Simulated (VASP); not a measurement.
**ZrB2: P into a neighbouring B vacancy**

Aim: the barrier for one hop in ZrB2: P into a neighbouring B vacancy. The start is a cell from a database of measured crystal structures.

Method: PBE; plane waves and PAW (Zr_sv, B), in the first sound run; inputs show where later runs differ, in VASP 6.6.1.

This is a report of a sequence of runs, with most program output left out.

### Step 1. The host crystal

It takes space group P6/mmm (No. 191, hexagonal). The conventional cell has a = 3.170 Å, b = 3.170 Å, c = 3.533 Å, α = 90.00°, β = 90.00°, γ = 120.00°. Nearest to Zr lie 12 B at 2.54 Å. Nearest to B lie 3 B at 1.83 Å and 6 Zr at 2.54 Å. Farther neighbours are not listed.

As a file:

```
Zr B
1.0
     3.17000    0.00000    0.00000
    -1.58500    2.74530    0.00000
     0.00000    0.00000    3.53300
Zr B
1 2
Direct
  0.00000 0.00000 0.00000
  0.66667 0.33333 0.50000
  0.33333 0.66667 0.50000
```

### Step 2. Relax the host

The later steps need the crystal at this functional's own lattice; a raised cutoff keeps the stress reliable while the cell changes.

INCAR reads:

```
SYSTEM = ZrB2
PREC = Accurate
ENCUT = 420
EDIFF = 1E-06
NELM = 120
ISMEAR = 0
SIGMA = 0.1
LREAL = .FALSE.
ALGO = Normal
GGA = PE
NBANDS = 15
LASPH = .TRUE.
LORBIT = 11
LWAVE = .FALSE.
LCHARG = .FALSE.
KPAR = 3
IBRION = 2
NSW = 40
ISIF = 3
EDIFFG = -0.02
POTIM = 0.4
```

POSCAR reads:

```
ZrB2
1.0
    3.1700000000      0.0000000000      0.0000000000
   -1.5850000000      2.7453005300      0.0000000000
    0.0000000000      0.0000000000      3.5330000000
Zr B
1 2
Direct
    0.0000000000      0.0000000000      0.0000000000
    0.6666666667      0.3333333333      0.5000000000
    0.3333333333      0.6666666667      0.5000000000
```

KPOINTS reads:

```
Automatic mesh
0
Gamma
7 7 5
0 0 0
```

The projector-augmented-wave data sets are Zr_sv and B (PBE family, release 64).

On the command line:

```console
$ mpirun -np 3 vasp_std
```

Wall time 11 s (3 MPI ranks of AMD EPYC 7R43, shared host); peak memory 0.3 GiB.

The k-mesh is coarse for a metal. The run keeps the 24 symmetry operations of its start, so it cannot find a distortion of lower symmetry.

Step by step:

| step | energy less that of the first step (eV) | largest force (eV/Å) | pressure (GPa) | volume (Å³) |
| --- | --- | --- | --- | --- |
| 1 | 0.0000 | 0.0000 | 1.11 | 30.75 |
| 2 | -0.0002 | 0.0000 | -0.85 | 31.00 |
| 3 | -0.0005 | 0.0000 | 0.00 | 30.89 |

| conventional cell, symmetrised | before | after | change |
| --- | --- | --- | --- |
| a (Å) | 3.170 | 3.175 | +0.1 % |
| b (Å) | 3.170 | 3.175 | +0.1 % |
| c (Å) | 3.533 | 3.539 | +0.2 % |
| volume (Å³/atom) | 10.25 | 10.30 | +0.5 % |

Final coordinates:

```xyz
3
Lattice="3.1746 0.0000 0.0000 -1.5873 2.7493 0.0000 0.0000 0.0000 3.5390" Properties=species:S:1:pos:R:3 pbc="T T T"
Zr    0.0000    0.0000    0.0000
B     1.5873    0.9164    1.7695
B     0.0000    1.8328    1.7695
```

This step gave:

* electronic cycles: 27
* electrons: 18
* free energy (TOTEN): -24.95 eV
* energy at zero smearing: -24.94 eV
* Fermi energy: 10.17 eV
* labelled metallic, from the levels on this mesh: yes

The run ended after 3 ionic steps, 0.000 eV below its first step, once forces and stress met EDIFFG = -0.02.

### Step 3. Relax the start

This step: PBE; plane waves and PAW (Zr_sv, B, P) (VASP 6.6.1).

System of this step: Zr8B14P. The cell holds 23 atoms: 8 Zr, 14 B and 1 P. Its edges and angles: a = 6.349 Å, b = 6.349 Å, c = 7.078 Å, α = 90.0°, β = 90.0°, γ = 120.0°. It derives from ZrB2. Nearest the centre at fractional (0.250, 0.250, 0.250): P23 at 0.92 Å, Zr1 at 2.36 Å, Zr7 at 2.37 Å, B12 at 2.38 Å, Zr2 at 2.38 Å, Zr8 at 2.41 Å, B17 at 2.41 Å, B10 at 2.43 Å.

A path needs two true minima; the start is relaxed with symmetry off.

INCAR reads:

```
SYSTEM = Zr8B14P
PREC = Normal
ENCUT = 320
EDIFF = 1E-05
NELM = 120
ISMEAR = 1
SIGMA = 0.15
LREAL = Auto
ALGO = Fast
GGA = PE
NBANDS = 94
LASPH = .TRUE.
LORBIT = 11
LWAVE = .FALSE.
LCHARG = .FALSE.
KPAR = 3
IBRION = 2
NSW = 60
ISIF = 2
EDIFFG = -0.05
POTIM = 0.4
MAXMIX = 40
ISYM = 0
```

POSCAR reads:

```
Zr8B14P
1.0
    6.3491282926      0.0000000000      0.0000000000
   -3.1745641462      5.4985063932      0.0000000000
    0.0000000000      0.0000000000      7.0780293422
Zr B P
8 14 1
Direct
    0.0025828605      0.0029885139      0.0009336980
   -0.0024584470      0.0032930974      0.5012612962
   -0.0006345581      0.5021137308      0.0010301523
    0.0009782196      0.5001033817      0.5015448170
    0.4973838607     -0.0005925607     -0.0013622981
    0.5019586304      0.0001444833      0.4991736210
    0.4970692088      0.4990645014      0.0000230069
    0.5014853226      0.5047069648      0.5028446458
    0.3213575641      0.1597956616      0.7495061561
    0.3323919646      0.6674437613      0.2506140747
    0.3379822023      0.6626218563      0.7489330222
    0.8409442861      0.1690189527      0.2518735819
    0.8287168791      0.1606720380      0.7504731960
    0.8314445766      0.6622023559      0.2480694438
    0.8313881962      0.6632302729      0.7497223239
    0.1670321617      0.3334627730      0.7485693994
    0.1701577398      0.8365748208      0.2509066035
    0.1654198480      0.8359946099      0.7485831084
    0.6674868230      0.3294348659      0.2525839599
    0.6643323968      0.3287911949      0.7491130314
    0.6673332100      0.8343255714      0.2472246848
    0.6635413783      0.8340592925      0.7486811312
    0.1687898381      0.3360959728      0.2453411118
```

KPOINTS reads:

```
Automatic mesh
0
Gamma
3 3 3
0 0 0
```

Potentials, in the order of the species: Zr_sv, B and P (PBE family, release 64).

On the command line:

```console
$ mpirun -np 3 vasp_std
```

Wall time 4.8 min (3 MPI ranks); peak memory 0.67 GiB; 14 min of CPU time.

This run has no spin polarisation. Its electron count is odd, so without a moment it is a metal by construction.

The steps of the relaxation:

| step | energy less that of the first step (eV) | largest force (eV/Å) |
| --- | --- | --- |
| 1 | 0.0000 | 3.8513 |
| 2 | -0.9062 | 0.7792 |
| 3 | -0.9077 | 0.7157 |
| 4 | -0.9702 | 0.2666 |
| 5 | -0.9786 | 0.2370 |
| 6 | -0.9879 | 0.1300 |
| 7 | -0.9899 | 0.1288 |
| 8 | -0.9913 | 0.0409 |

The atoms that moved most (Å):

| atom | dx | dy | dz | length |
| --- | --- | --- | --- | --- |
| P23 | 0.132 | -0.098 | 0.031 | 0.167 |
| B12 | -0.138 | -0.041 | -0.014 | 0.145 |
| B10 | -0.019 | 0.092 | -0.006 | 0.094 |
| B17 | -0.031 | -0.080 | -0.008 | 0.086 |
| B19 | 0.026 | 0.067 | -0.020 | 0.074 |
| Zr1 | -0.018 | -0.054 | -0.038 | 0.069 |
| B11 | -0.059 | 0.018 | 0.006 | 0.062 |
| Zr2 | 0.014 | -0.055 | 0.021 | 0.061 |

The relaxed structure:

```xyz
23
Lattice="6.3491 0.0000 0.0000 -3.1746 5.4985 0.0000 0.0000 0.0000 7.0780" Properties=species:S:1:pos:R:3 pbc="T T T"
Zr   -0.0113   -0.0376   -0.0318
Zr   -0.0116   -0.0371    3.5686
Zr   -1.6055    2.7563    0.0013
Zr   -1.6052    2.7558    3.5354
Zr    3.1624    0.0048    0.0065
Zr    3.1623    0.0046    3.5299
Zr    1.6113    2.7741   -0.0316
Zr    1.6109    2.7739    3.5680
B     1.5784    0.9182    5.3068
B    -0.0270    3.7615    1.7683
B    -0.0165    3.6616    5.3074
B     4.6647    0.8881    1.7683
B     4.7539    0.9267    5.3070
B     3.1806    3.6608    1.7683
B     3.1856    3.6554    5.3069
B    -0.0113    1.8357    5.3069
B    -1.6061    4.5202    1.7679
B    -1.5825    4.5744    5.3076
B     3.2184    1.8782    1.7680
B     3.1809    1.8282    5.3074
B     1.5728    4.5885    1.7686
B     1.5779    4.5834    5.3066
P     0.1364    1.7502    1.7680
```

This step gave:

```
electronic cycles       : 81
electrons               : 143
free energy (TOTEN)     : -188.2118 eV
energy at zero smearing : -188.2079 eV
Fermi energy            : 10.26 eV
```

The run ended after 8 ionic steps, 0.991 eV below its first step, once the forces on the free atoms met EDIFFG = -0.05.

### Step 4. Relax the end

The end state is relaxed in the same way, so that both ends share their errors.

INCAR is that of step 3.

POSCAR reads:

```
Zr8B14P
1.0
    6.3491282926      0.0000000000      0.0000000000
   -3.1745641462      5.4985063932      0.0000000000
    0.0000000000      0.0000000000      7.0780293422
Zr B P
8 14 1
Direct
    0.0030285681      0.0044544714     -0.0008407053
   -0.0011860098      0.0027361751      0.5007161499
    0.0021942309      0.4987443291     -0.0041870928
   -0.0011573550      0.4983783663      0.5021907901
    0.4976439651     -0.0059319718     -0.0033771069
    0.5040202418      0.0024725442      0.4981908994
    0.5008070500      0.5016207076      0.0013235445
    0.5032266610      0.5009329284      0.4997320488
    0.3344380058      0.1705067742      0.7436398843
    0.3329565802      0.6667866996      0.2459724695
    0.3331972402      0.6642977287      0.7524369630
    0.8341546862      0.1691006121      0.2534440196
    0.8329469236      0.1634813611      0.7457210727
    0.8386541569      0.6662618578      0.2480543597
    0.8334396337      0.6659704363      0.7524078517
    0.1667985477      0.3333833455      0.7479808512
    0.1662655561      0.8295727968      0.2518815673
    0.1686942194      0.8277875145      0.7430313111
    0.6732436585      0.3426009331      0.2471717415
    0.6637980701      0.3354756204      0.7476244190
    0.6644395540      0.8320671078      0.2515032492
    0.6658953273      0.8343440909      0.7495011796
    0.3300909265      0.1655033461      0.2473145077
```

KPOINTS is that of step 3.

On the command line:

```console
$ mpirun -np 3 vasp_std
```

The job ended after 5.6 min (3 MPI ranks; peak memory 0.64 GiB; 17 min of CPU time).

Step by step:

| step | energy less that of the first step (eV) | largest force (eV/Å) |
| --- | --- | --- |
| 1 | 0.0000 | 2.5367 |
| 2 | -0.5724 | 0.4749 |
| 3 | -0.5757 | 0.5189 |
| 4 | -0.6292 | 0.2528 |
| 5 | -0.6351 | 0.2238 |
| 6 | -0.6450 | 0.1050 |
| 7 | -0.6463 | 0.1153 |
| 8 | -0.6479 | 0.0517 |
| 9 | -0.6479 | 0.0520 |
| 10 | -0.6481 | 0.0141 |

The atoms that moved most (Å):

| atom | dx | dy | dz | length |
| --- | --- | --- | --- | --- |
| P23 | -0.120 | 0.088 | 0.011 | 0.149 |
| B19 | 0.087 | -0.023 | 0.011 | 0.091 |
| B17 | 0.020 | -0.075 | -0.022 | 0.080 |
| B12 | -0.038 | -0.058 | -0.033 | 0.077 |
| B10 | 0.024 | 0.062 | 0.020 | 0.069 |
| Zr1 | -0.027 | -0.050 | -0.034 | 0.066 |
| Zr7 | 0.014 | 0.027 | -0.049 | 0.058 |
| B18 | -0.014 | 0.032 | 0.041 | 0.054 |

The relaxed structure:

```xyz
23
Lattice="6.3491 0.0000 0.0000 -3.1746 5.4985 0.0000 0.0000 0.0000 7.0780" Properties=species:S:1:pos:R:3 pbc="T T T"
Zr   -0.0216   -0.0255   -0.0399
Zr   -0.0223   -0.0256    3.5614
Zr   -1.5726    2.7441    0.0004
Zr   -1.5727    2.7436    3.5208
Zr    3.1941   -0.0077   -0.0064
Zr    3.1937   -0.0081    3.5284
Zr    1.6016    2.7851   -0.0399
Zr    1.6004    2.7851    3.5610
B     1.5994    0.9121    5.3001
B     0.0215    3.7279    1.7608
B    -0.0040    3.6712    5.2995
B     4.7214    0.8719    1.7609
B     4.7576    0.9210    5.2998
B     3.1914    3.6592    1.7605
B     3.1845    3.6622    5.2992
B     0.0100    1.8298    5.2996
B    -1.5584    4.4867    1.7608
B    -1.5705    4.5835    5.3000
B     3.2737    1.8603    1.7608
B     3.1841    1.8214    5.2995
B     1.5843    4.5869    1.7603
B     1.5778    4.5899    5.2995
P     1.4504    0.9983    1.7612
```

Numbers from this step:

```
electronic cycles       : 94
free energy (TOTEN)     : -188.2123 eV
energy at zero smearing : -188.2085 eV
```

The run ended after 10 ionic steps, 0.648 eV below its first step, once the forces on the free atoms met EDIFFG = -0.05.

### Step 5. Nudged elastic band

Images on a straight line between the ends relax across the path, while springs keep them spaced along it.

INCAR reads:

```
SYSTEM = Zr8B14P
PREC = Normal
ENCUT = 320
EDIFF = 1E-05
NELM = 120
ISMEAR = 1
SIGMA = 0.15
LREAL = Auto
ALGO = Fast
GGA = PE
NBANDS = 94
LASPH = .TRUE.
LWAVE = .FALSE.
LCHARG = .FALSE.
IMAGES = 3
SPRING = -5
IBRION = 1
POTIM = 0.3
NSW = 60
EDIFFG = -0.05
ISYM = 0
ISIF = 0
```

POSCAR reads:

```
Zr8B14P
1.0
    6.3491282926      0.0000000000      0.0000000000
   -3.1745641462      5.4985063932      0.0000000000
    0.0000000000      0.0000000000      7.0780293422
Zr B P
8 14 1
Direct
    0.9947955081      0.9931651018      0.9955011913
    0.9948053818      0.9932535475      0.5041757670
    0.9977742825      0.5012737203      0.0001870809
    0.9977714314      0.5011866505      0.4994905291
    0.4985207787      0.0008708393      0.0009196946
    0.4984946416      0.0008398354      0.4987070689
    0.5060413399      0.5045103954      0.9955347533
    0.5059696707      0.5044845976      0.5040982993
    0.3320914008      0.1669930263      0.7497529571
    0.3377995605      0.6840982998      0.2498258344
    0.3303609377      0.6659198609      0.7498422066
    0.8154592273      0.1615219216      0.2498310078
    0.8330192428      0.1685340638      0.7497797501
    0.8338356958      0.6657820637      0.2498236389
    0.8341381137      0.6647913274      0.7497685657
    0.1651449821      0.3338521608      0.7497682251
    0.1580758108      0.8220755650      0.2497740496
    0.1667271505      0.8319414609      0.7498636396
    0.6777014865      0.3415847525      0.2497827047
    0.6672438991      0.3324987320      0.7498392754
    0.6649639639      0.8344910327      0.2498669246
    0.6653060489      0.8335692061      0.7497260071
    0.1806436071      0.3183079513      0.2497845969
```

KPOINTS is that of step 4.

00/POSCAR reads:

```
Zr8B14P
1.0
    6.3491282926      0.0000000000      0.0000000000
   -3.1745641462      5.4985063932      0.0000000000
    0.0000000000      0.0000000000      7.0780293422
Zr B P
8 14 1
Direct
    0.9947955081      0.9931651018      0.9955011913
    0.9948053818      0.9932535475      0.5041757670
    0.9977742825      0.5012737203      0.0001870809
    0.9977714314      0.5011866505      0.4994905291
    0.4985207787      0.0008708393      0.0009196946
    0.4984946416      0.0008398354      0.4987070689
    0.5060413399      0.5045103954      0.9955347533
    0.5059696707      0.5044845976      0.5040982993
    0.3320914008      0.1669930263      0.7497529571
    0.3377995605      0.6840982998      0.2498258344
    0.3303609377      0.6659198609      0.7498422066
    0.8154592273      0.1615219216      0.2498310078
    0.8330192428      0.1685340638      0.7497797501
    0.8338356958      0.6657820637      0.2498236389
    0.8341381137      0.6647913274      0.7497685657
    0.1651449821      0.3338521608      0.7497682251
    0.1580758108      0.8220755650      0.2497740496
    0.1667271505      0.8319414609      0.7498636396
    0.6777014865      0.3415847525      0.2497827047
    0.6672438991      0.3324987320      0.7498392754
    0.6649639639      0.8344910327      0.2498669246
    0.6653060489      0.8335692061      0.7497260071
    0.1806436071      0.3183079513      0.2497845969
```

01/POSCAR reads:

```
Zr8B14P
1.0
    6.3491282926      0.0000000000      0.0000000000
   -3.1745641462      5.4985063932      0.0000000000
    0.0000000000      0.0000000000      7.0780293422
Zr B P
8 14 1
Direct
    0.9946656975      0.9937162149      0.9952179310
    0.9946431211      0.9937773606      0.5039241918
    0.9987915703      0.5007224712      0.0001553388
    0.9987764526      0.5006341192      0.4989756103
    0.4994839875      0.0003052701      0.0004624624
    0.4994420999      0.0002621301      0.4986557056
    0.5059086271      0.5050136164      0.9952426640
    0.5058098024      0.5049941100      0.5038508512
    0.3327819631      0.1667169460      0.7495179439
    0.3389441511      0.6825688601      0.2495631667
    0.3310726323      0.6663572754      0.7495639431
    0.8173223504      0.1607861102      0.2495698102
    0.8330371046      0.1682777618      0.7495280940
    0.8342248278      0.6657091350      0.2495490627
    0.8342477174      0.6651019126      0.7494980725
    0.1658525905      0.3335855055      0.7495107630
    0.1591927541      0.8205514215      0.2495246744
    0.1674057049      0.8323552487      0.7495971177
    0.6794722208      0.3407711097      0.2495308200
    0.6672142097      0.3321878939      0.7495595772
    0.6653816598      0.8344199358      0.2495744938
    0.6654510659      0.8338636222      0.7494744796
    0.2152884203      0.2841184973      0.2495445457
```

02/POSCAR reads:

```
Zr8B14P
1.0
    6.3491282926      0.0000000000      0.0000000000
   -3.1745641462      5.4985063932      0.0000000000
    0.0000000000      0.0000000000      7.0780293422
Zr B P
8 14 1
Direct
    0.9945358870      0.9942673280      0.9949346708
    0.9944808604      0.9943011736      0.5036726165
    0.9998088580      0.5001712222      0.0001235968
    0.9997814738      0.5000815878      0.4984606915
    0.5004471964     -0.0002602990      0.0000052302
    0.5003895582     -0.0003155753      0.4986043422
    0.5057759143      0.5055168373      0.9949505746
    0.5056499342      0.5055036225      0.5036034032
    0.3334725254      0.1664408658      0.7492829306
    0.3400887417      0.6810394204      0.2493004990
    0.3317843269      0.6667946900      0.7492856795
    0.8191854736      0.1600502987      0.2493086126
    0.8330549663      0.1680214598      0.7492764378
    0.8346139597      0.6656362064      0.2492744866
    0.8343573210      0.6654124978      0.7492275793
    0.1665601990      0.3333188502      0.7492533009
    0.1603096974      0.8190272780      0.2492752992
    0.1680842593      0.8327690366      0.7493305959
    0.6812429552      0.3399574669      0.2492789354
    0.6671845204      0.3318770558      0.7492798789
    0.6657993556      0.8343488390      0.2492820631
    0.6655960830      0.8341580384      0.7492229522
    0.2499332334      0.2499290432      0.2493044946
```

03/POSCAR reads:

```
Zr8B14P
1.0
    6.3491282926      0.0000000000      0.0000000000
   -3.1745641462      5.4985063932      0.0000000000
    0.0000000000      0.0000000000      7.0780293422
Zr B P
8 14 1
Direct
    0.9944060764      0.9948184411      0.9946514106
    0.9943185998      0.9948249866      0.5034210412
    1.0008261458      0.4996199731      0.0000918548
    1.0007864950      0.4995290565      0.4979457727
    0.5014104052     -0.0008258682     -0.0004520020
    0.5013370166     -0.0008932806      0.4985529788
    0.5056432015      0.5060200582      0.9946584853
    0.5054900660      0.5060131350      0.5033559551
    0.3341630878      0.1661647855      0.7490479174
    0.3412333323      0.6795099807      0.2490378314
    0.3324960214      0.6672321045      0.7490074160
    0.8210485968      0.1593144873      0.2490474150
    0.8330728280      0.1677651577      0.7490247816
    0.8350030916      0.6655632777      0.2489999104
    0.8344669247      0.6657230830      0.7489570861
    0.1672678074      0.3330521950      0.7489958388
    0.1614266408      0.8175031345      0.2490259239
    0.1687628138      0.8331828244      0.7490640740
    0.6830136895      0.3391438241      0.2490270507
    0.6671548310      0.3315662177      0.7490001806
    0.6662170515      0.8342777421      0.2489896324
    0.6657411000      0.8344524545      0.7489714248
    0.2845780466      0.2157395892      0.2490644434
```

04/POSCAR reads:

```
Zr8B14P
1.0
    6.3491282926      0.0000000000      0.0000000000
   -3.1745641462      5.4985063932      0.0000000000
    0.0000000000      0.0000000000      7.0780293422
Zr B P
8 14 1
Direct
    0.9942762659      0.9953695542      0.9943681503
    0.9941563391      0.9953487997      0.5031694660
    1.0018434336      0.4990687240      0.0000601127
    1.0017915162      0.4989765252      0.4974308539
    0.5023736140     -0.0013914373     -0.0009092342
    0.5022844749     -0.0014709859      0.4985016155
    0.5055104887      0.5065232792      0.9943663960
    0.5053301977      0.5065226474      0.5031085070
    0.3348536501      0.1658887052      0.7488129042
    0.3423779229      0.6779805410      0.2487751637
    0.3332077160      0.6676695190      0.7487291524
    0.8229117199      0.1585786758      0.2487862174
    0.8330906898      0.1675088557      0.7487731255
    0.8353922236      0.6654903490      0.2487253342
    0.8345765284      0.6660336682      0.7486865929
    0.1679754158      0.3327855397      0.7487383767
    0.1625435841      0.8159789910      0.2487765487
    0.1694413682      0.8335966122      0.7487975521
    0.6847844238      0.3383301813      0.2487751660
    0.6671251416      0.3312553796      0.7487204824
    0.6666347474      0.8342066452      0.2486972016
    0.6658861170      0.8347468707      0.7487198973
    0.3192228598      0.1815501352      0.2488243922
```

On the command line:

```console
$ mpirun -np 3 vasp_std
```

Run time: 23 min. Hardware: 3 MPI ranks; peak memory 0.59 GiB.

Images along the path:

| image | path (A) | energy (eV) | P23: x, y, z (Å) |
| --- | --- | --- | --- |
| 0 | 0.000 | 0.0000 | 0.136, 1.750, 1.768 |
| 1 | 1.284 | 0.0096 | 0.411, 1.611, 1.744 |
| 2 | 2.572 | 0.7755 | 0.788, 1.378, 1.765 |
| 3 | 3.858 | 0.0122 | 1.173, 1.140, 1.785 |
| 4 | 5.145 | -0.0006 | 1.450, 0.998, 1.761 |

Numbers from this step:

```yaml
electronic_cycles: 159
path_length_all_atoms_rigid_shifts_included: 5.145 Å
barrier: 0.7755 eV
barrier_in_the_reverse_direction: 0.7761 eV
barrier_from_a_spline_through_the_images: 0.7753 eV
reaction_energy: -5.96e-4 eV
```

What the program prints for this run, and its count of cycles, belong to image 1; the force that counts for the threshold is the band's, across the path.

### Step 6. Outcome

| Item | Value |
| --- | --- |
| hop | P into a neighbouring B vacancy |
| barrier | 0.775 eV |
| barrier in the reverse direction | 0.776 eV |
| barrier from a spline through the images | 0.775 eV |
| reaction energy | -6.0e-4 eV |
| path length (all atoms, rigid shifts included) | 5.15 Å |

The barrier is 0.78 eV forwards and 0.78 eV backwards. With an attempt frequency of 10¹³ per second, taken as a typical value, this barrier gives about 10^0 hops a second at 300 K. Both ends are alike and an image sits at the midpoint, which is the saddle if the path is symmetric. The band met its force threshold after 19 steps. Cell and mesh are small and were not tested. The band started on a straight line, so other routes may lie lower.

[Lines on the potential files, build, host, timing and source positions are cut from VASP's logs without a mark.]

[Logs are printed without paths, hosts, clocks, repeated set-up lines and the standing remarks that a program may print on its own settings, such as how far it seeks lower states.]

[Hosts, paths, dates, database ids (printed as entryN), source tags and the programs' standing remarks are cut or masked in the printed files.]

[Runs that stopped without an error message from VASP are left out.]
